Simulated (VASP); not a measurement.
# MgB2C2 in VASP: further runs, part 3 of 3

VASP 6.6.1. Earlier steps stand in the parts before.

### Step 5. Single point, PBE0, collinear spin

Input file POSCAR:

```
MgB2C2
1.0
    4.6171364700      7.1705446600      0.0000000000
   -4.6171364700      7.1705446600      0.0000000000
    0.0000000000      0.0000000000      8.2977687400
Mg B C
12 24 24
Direct
   -0.0004443179      0.5003232972      0.1652294307
    0.4995924504      0.0001387970      0.1651827005
   -0.0006473160      0.0004051337      0.0005257238
    0.4995977713      0.5002590158      0.0005326542
   -0.0005110360      0.5003439971      0.5005375738
    0.4992767133      0.0005246666      0.5005620309
   -0.0006351009      0.0003510763      0.3340597343
    0.4995368047      0.5002978772      0.3340531548
   -0.0003256741      0.5001075206      0.8339043067
    0.4996281338      0.0000974825      0.8339508582
   -0.0005250644      0.0002993286      0.6651154003
    0.4995969598      0.5002246907      0.6650901079
    0.3067502325      0.4218822499      0.1662574387
    0.8067385397      0.9218588606      0.1662953589
    0.1922376155      0.0786682675      0.1662907845
    0.6923050339      0.5787092120      0.1662905323
    0.4200276130      0.8065011974      0.0000268382
    0.9200829885      0.3065569174      0.0000356597
    0.0789310144      0.6941222281      0.0000114158
    0.5788934859      0.1941069916      0.0000059816
    0.3057185788      0.4206762292      0.5000232909
    0.8057430189      0.9206047114      0.5000408529
    0.1931823003      0.0798565212      0.5000333438
    0.6932319162      0.5798885430      0.5000293204
    0.4217855729      0.8083512430      0.3333999732
    0.9218080007      0.3083884021      0.3333807938
    0.0772063456      0.6922550715      0.3333835910
    0.5772085051      0.1921927947      0.3333543550
    0.3075882359      0.4226579249      0.8333568455
    0.8075300613      0.9226072187      0.8333673862
    0.1914585849      0.0779260707      0.8333956332
    0.6914998685      0.5780054957      0.8333750790
    0.4209824663      0.8075628879      0.6662492424
    0.9209531250      0.3075909946      0.6662690682
    0.0780155683      0.6930048281      0.6662707548
    0.5780395638      0.1930013235      0.6662799966
   -0.0008552946      0.2190942712      0.1662881900
    0.4991436551      0.7190927443      0.1662797660
    0.4998383554      0.2814828885      0.1662639338
    0.9998430335      0.7815244499      0.1662770450
    0.2187338210      0.4998729110     -0.0000109816
    0.7187261766     -0.0001992812      0.0000200680
    0.2802681297      1.0007794027      0.0000275591
    0.7803070658      0.5008302639      0.0000092513
   -0.0009308455      0.2198571725      0.5000191274
    0.4991026138      0.7198537281      0.5000160215
    0.4998413347      0.2807027299      0.4999917152
    0.9998718533      0.7806946676      0.5000161629
    0.2180224402      0.5000094772      0.3333437090
    0.7179838193     -0.0000557181      0.3333619468
    0.2809768490      1.0005587556      0.3333596064
    0.7810082184      0.5006004881      0.3333551954
   -0.0008119576      0.2187295620      0.8334008194
    0.4992076947      0.7187062892      0.8333877095
    0.4998320097      0.2818779052      0.8333841968
    0.9998028000      0.7819070049      0.8333947391
    0.2185417472      0.5000136275      0.6662935648
    0.7184996227     -0.0000456062      0.6663067907
    0.2804506582      1.0005560015      0.6663159933
    0.7805167394      0.5006235067      0.6663113276
```

Input file INCAR.step1:

```
PREC = Accurate
ENCUT = 520
EDIFF = 1E-5
ISMEAR = 0
SIGMA = 0.01
LREAL = Auto
LASPH = T
NELM = 150
ALGO = Normal
ISIF = 2
LWAVE = T
LCHARG = F
ISPIN = 2
MAGMOM = 0 0 0 0 0 0 0 0 0 0 0 0 0 0 0 0 0 0 0 0 1 0 0 0 0 0 0 0 0 0 0 0 0 0 0 0 0 0 0 0 0 0 0 0 0 0 0 0 0 0 0 0 0 0 0 0 0 0 0 0
LORBIT = 11
NUPDOWN = 1.0
GGA = PE
NELECT = 193.0
NBANDS = 136
LUSENCCL = F
```

Input file INCAR.step2:

```
PREC = Accurate
ENCUT = 520
EDIFF = 1E-7
ISMEAR = 0
SIGMA = 0.01
LREAL = Auto
LASPH = T
NELM = 150
ALGO = Normal
ISIF = 2
LWAVE = F
LCHARG = F
ISPIN = 2
MAGMOM = 0 0 0 0 0 0 0 0 0 0 0 0 0 0 0 0 0 0 0 0 1 0 0 0 0 0 0 0 0 0 0 0 0 0 0 0 0 0 0 0 0 0 0 0 0 0 0 0 0 0 0 0 0 0 0 0 0 0 0 0
LORBIT = 11
NUPDOWN = 1.0
GGA = PE
LHFCALC = T
AEXX = 0.25
PRECFOCK = Fast
ISTART = 1
NELECT = 193.0
NBANDS = 136
LUSENCCL = F
```

Input file KPOINTS:

```
Automatic mesh
0
Gamma
  1 1 1
```

Launch:

```console
> cat potpaw_PBE.64/Mg/POTCAR potpaw_PBE.64/B/POTCAR potpaw_PBE.64/C/POTCAR > POTCAR
> cp INCAR.step1 INCAR
> mpirun -np 1 vasp_gam > vasp.out
> cp INCAR.step2 INCAR
> mpirun -np 1 vasp_gam > vasp.out
```

It took 5.1 min on 1 × NVIDIA H100 80GB with 1 thread of AMD EPYC 7R13 (Zen 3), shared host; peak memory 1.5 GiB.

Results (log left out):

| Property | Result |
| --- | --- |
| Free energy | -479.1657 eV |
| Largest force | 0.026 eV/Å |
| Net moment | 1.00 μB per cell |
| Site moments | Mg +0.00, -0.00 (each value once); B +0.02, +0.04, +0.00 (each value once); C -0.01, -0.00 (each value once) μB |
| Valence electrons inside the program's atomic spheres | Mg 0.41; B 2.05, 2.06 (each value once); C 2.56 |

Forces in eV/Å, atoms in the order of the input:
```
Mg  -0.002 -0.002 -0.008
Mg  -0.005  0.001 -0.002
Mg   0.001  0.001 -0.002
Mg  -0.003  0.000 -0.003
Mg  -0.002 -0.002 -0.001
Mg   0.004  0.002 -0.003
Mg   0.001  0.002  0.002
Mg  -0.001 -0.004  0.001
Mg  -0.005  0.001  0.007
Mg  -0.006  0.000  0.003
Mg   0.000 -0.001  0.000
Mg  -0.003  0.000  0.001
B   -0.015 -0.009 -0.003
B   -0.014 -0.013 -0.008
B    0.012  0.016 -0.004
B    0.003  0.011 -0.008
B    0.012 -0.010 -0.001
B    0.011 -0.014 -0.001
B   -0.011  0.011  0.000
B   -0.001  0.008  0.002
B   -0.013 -0.002 -0.004
B   -0.025 -0.009 -0.003
B    0.015  0.011 -0.002
B    0.015  0.015 -0.001
B    0.014 -0.009 -0.004
B    0.015 -0.013  0.000
B   -0.010  0.006 -0.004
B   -0.017  0.006  0.000
B   -0.016 -0.010  0.006
B   -0.012 -0.006  0.007
B    0.009  0.011  0.002
B    0.011  0.008  0.005
B    0.014 -0.011  0.006
B    0.017 -0.008  0.003
B   -0.018  0.010  0.005
B   -0.016  0.003 -0.002
C   -0.012  0.010 -0.004
C   -0.005  0.008 -0.002
C    0.020 -0.004 -0.007
C    0.023 -0.005 -0.007
C    0.019  0.008  0.001
C    0.007  0.006 -0.003
C   -0.016 -0.015 -0.003
C   -0.015 -0.012  0.002
C   -0.005 -0.007 -0.003
C   -0.004 -0.007 -0.003
C    0.008  0.007  0.002
C    0.002  0.005 -0.001
C    0.011  0.000  0.016
C    0.014  0.005  0.016
C   -0.015 -0.006  0.017
C   -0.011 -0.003  0.018
C   -0.010  0.006  0.007
C   -0.013  0.006  0.008
C    0.017 -0.006  0.008
C    0.020 -0.008  0.005
C    0.009 -0.004 -0.012
C    0.007  0.000 -0.015
C   -0.006  0.008 -0.012
C   -0.005  0.005 -0.012
```

Caveat: the k points lie up to 0.81 Å⁻¹ apart, too coarse for converged energies, forces and pressures; the cell carries a net charge on a neutralising background, which shifts energy and pressure; the PAW data sets were made with another functional, which shifts forces and pressure a little; the total moment is fixed, so each spin has its own Fermi level and the state may be an excited one.

### Step 6. Single point, PBE0, collinear spin

Input file POSCAR:

```
MgB2C2
1.0
    4.6171364700      7.1705446600      0.0000000000
   -4.6171364700      7.1705446600      0.0000000000
    0.0000000000      0.0000000000      8.2977687400
Mg B C
12 24 24
Direct
    0.0000000000      0.5000000000      0.1666670000
    0.5000000000      0.0000000000      0.1666670000
    0.0000000000      0.0000000000      0.0000000000
    0.5000000000      0.5000000000      0.0000000000
    0.0000000000      0.5000000000      0.5000000000
    0.5000000000      0.0000000000      0.5000000000
    0.0000000000      0.0000000000      0.3333330000
    0.5000000000      0.5000000000      0.3333330000
    0.0000000000      0.5000000000      0.8333330000
    0.5000000000      0.0000000000      0.8333330000
    0.0000000000      0.0000000000      0.6666670000
    0.5000000000      0.5000000000      0.6666670000
    0.3068680000      0.4227310000      0.1666670000
    0.8068680000      0.9227310000      0.1666670000
    0.1931320000      0.0772690000      0.1666670000
    0.6931320000      0.5772690000      0.1666670000
    0.4227310000      0.8068680000      0.0000000000
    0.9227310000      0.3068680000      0.0000000000
    0.0772690000      0.6931320000      0.0000000000
    0.5772690000      0.1931320000      0.0000000000
    0.3068680000      0.4227310000      0.5000000000
    0.8068680000      0.9227310000      0.5000000000
    0.1931320000      0.0772690000      0.5000000000
    0.6931320000      0.5772690000      0.5000000000
    0.4227310000      0.8068680000      0.3333330000
    0.9227310000      0.3068680000      0.3333330000
    0.0772690000      0.6931320000      0.3333330000
    0.5772690000      0.1931320000      0.3333330000
    0.3068680000      0.4227310000      0.8333330000
    0.8068680000      0.9227310000      0.8333330000
    0.1931320000      0.0772690000      0.8333330000
    0.6931320000      0.5772690000      0.8333330000
    0.4227310000      0.8068680000      0.6666670000
    0.9227310000      0.3068680000      0.6666670000
    0.0772690000      0.6931320000      0.6666670000
    0.5772690000      0.1931320000      0.6666670000
    0.0025650000      0.2182510000      0.1666670000
    0.5025650000      0.7182510000      0.1666670000
    0.4974350000      0.2817490000      0.1666670000
    0.9974350000      0.7817490000      0.1666670000
    0.2182510000      0.5025650000      0.0000000000
    0.7182510000      0.0025650000      0.0000000000
    0.2817490000      0.9974350000      0.0000000000
    0.7817490000      0.4974350000      0.0000000000
    0.0025650000      0.2182510000      0.5000000000
    0.5025650000      0.7182510000      0.5000000000
    0.5217600000      0.2638400000      0.5000000000
    0.9974350000      0.7817490000      0.5000000000
    0.2070800000      0.5126200000      0.3123640000
    0.7182510000      0.0025650000      0.3333330000
    0.2817490000      0.9974350000      0.3333330000
    0.7817490000      0.4974350000      0.3333330000
    0.0025650000      0.2182510000      0.8333330000
    0.5025650000      0.7182510000      0.8333330000
    0.4974350000      0.2817490000      0.8333330000
    0.9974350000      0.7817490000      0.8333330000
    0.2070800000      0.5126200000      0.6876360000
    0.7182510000      0.0025650000      0.6666670000
    0.2817490000      0.9974350000      0.6666670000
    0.7817490000      0.4974350000      0.6666670000
```

Input file INCAR.step1:

```
SYSTEM = MgB2C2
  PREC = Accurate
  ENCUT = 520
  EDIFF = 1E-5
  ISMEAR = 0
  SIGMA = 0.01
  LREAL = Auto
  LASPH = .TRUE.
  NELM = 150
  ALGO = Normal
  ISIF = 2
  LWAVE = .TRUE.
  ISPIN = 2
  MAGMOM = 0 0 0 0 0 0 0 0 0 0 0 0 0 0 0 0 0 0 0 0 1 0 0 0 0 0 0 0 0 0 0 0 0 0 0 0 0 0 0 0 0 0 0 0 0 0 0 0 0 0 0 0 0 0 0 0 0 0 0 0
  LORBIT = 11
  NUPDOWN = 1.0
  NBANDS = 136
  GGA = PE
  NELECT = 193.0
  LUSENCCL = .FALSE.
```

Input file INCAR.step2:

```
SYSTEM = MgB2C2
  PREC = Accurate
  ENCUT = 520
  EDIFF = 1E-6
  ISMEAR = 0
  SIGMA = 0.01
  LREAL = Auto
  LASPH = .TRUE.
  NELM = 150
  ALGO = Normal
  ISIF = 2
  LWAVE = .FALSE.
  LCHARG = .TRUE.
  ISPIN = 2
  MAGMOM = 0 0 0 0 0 0 0 0 0 0 0 0 0 0 0 0 0 0 0 0 1 0 0 0 0 0 0 0 0 0 0 0 0 0 0 0 0 0 0 0 0 0 0 0 0 0 0 0 0 0 0 0 0 0 0 0 0 0 0 0
  LORBIT = 11
  NUPDOWN = 1.0
  GGA = PE
  LHFCALC = .TRUE.
  AEXX = 0.25
  PRECFOCK = Fast
  LELF = .TRUE.
  LVHAR = .TRUE.
  NBANDS = 136
  ISTART = 1
  NELECT = 193.0
  LUSENCCL = .FALSE.
```

Input file KPOINTS:

```
Automatic mesh
0
G
  1 1 1
  0 0 0
```

Potentials or basis: VASP PAW PBE potentials, release 64 (Mg, B, C).

Launch:

```console
> cat potpaw_PBE.64/Mg/POTCAR potpaw_PBE.64/B/POTCAR potpaw_PBE.64/C/POTCAR > POTCAR
> cp INCAR.step1 INCAR
> mpirun -np 1 vasp_gam > vasp.out
> cp INCAR.step2 INCAR
> mpirun -np 1 vasp_gam > vasp.out
```

It took 11 min on 1 × NVIDIA H100 80GB with 1 thread of AMD EPYC 7R13 (Zen 3), shared host; peak memory 1.5 GiB.

It converged, with:

- Free energy: -477.0328 eV
- Largest force: 6.776 eV/Å
- Net moment: 1.00 μB per cell
- Site moments: Mg +0.00, -0.00, +0.01 (each value once); B +0.01, +0.00, +0.02, +0.12, +0.04 (each value once); C -0.00, -0.01, +0.00 (each value once) μB
- Valence electrons inside the program's atomic spheres: Mg 0.42, 0.41, 0.40 (each value once); B 2.14, 2.06, 1.75, 2.13 (each value once); C 2.56, 2.57, 2.59 (each value once)

Forces in eV/Å, atoms in the order of the input:
```
Mg  -0.201 -0.264 -0.360
Mg   0.046  0.025 -0.020
Mg   0.033 -0.076  0.000
Mg  -0.072 -0.017  0.000
Mg   0.187  0.116  0.000
Mg   0.027 -0.074  0.000
Mg  -0.001 -0.036  0.066
Mg  -0.002 -0.105  0.191
Mg  -0.201 -0.264  0.360
Mg   0.046  0.025  0.020
Mg  -0.001 -0.036 -0.066
Mg  -0.002 -0.105 -0.191
B   -0.245  0.004 -2.229
B   -0.181  0.068 -0.053
B    0.265 -0.072 -0.045
B    0.264 -0.051 -0.057
B    0.366 -0.157  0.000
B    0.393 -0.120  0.000
B   -0.283  0.154  0.000
B   -0.297  0.047  0.000
B   -0.091 -0.217  0.000
B   -0.321 -0.303  0.000
B    0.324  0.457  0.000
B    0.373  0.215  0.000
B    0.227  0.040  0.128
B    0.259 -0.009  0.177
B   -1.883  0.324 -0.699
B    1.121  0.072 -0.658
B   -0.245  0.004  2.229
B   -0.181  0.068  0.053
B    0.265 -0.072  0.045
B    0.264 -0.051  0.057
B    0.227  0.040 -0.128
B    0.259 -0.009 -0.177
B   -1.883  0.324  0.699
B    1.121  0.072  0.658
C   -0.176 -0.108 -0.152
C   -0.162 -0.118 -0.135
C   -0.096  0.114  0.187
C   -0.435  0.360 -0.271
C    0.792 -0.221  0.000
C    0.177 -0.376  0.000
C   -0.309  0.283  0.000
C   -0.335  0.283  0.000
C   -0.607 -0.160  0.000
C   -0.542 -0.130  0.000
C   -5.188 -0.017  0.000
C    0.817 -0.106  0.000
C    3.289  0.106  5.923
C    0.695 -0.179 -0.241
C   -0.231  0.006  0.065
C   -0.274  0.033  0.109
C   -0.176 -0.108  0.152
C   -0.162 -0.118  0.135
C   -0.096  0.114 -0.187
C   -0.435  0.360  0.271
C    3.289  0.106 -5.923
C    0.695 -0.179  0.241
C   -0.231  0.006 -0.065
C   -0.274  0.033 -0.109
```

Caveat: the k points lie up to 0.81 Å⁻¹ apart, too coarse for converged energies, forces and pressures; the cell carries a net charge on a neutralising background, which shifts energy and pressure; the PAW data sets were made with another functional, which shifts forces and pressure a little; the total moment is fixed, so each spin has its own Fermi level and the state may be an excited one.
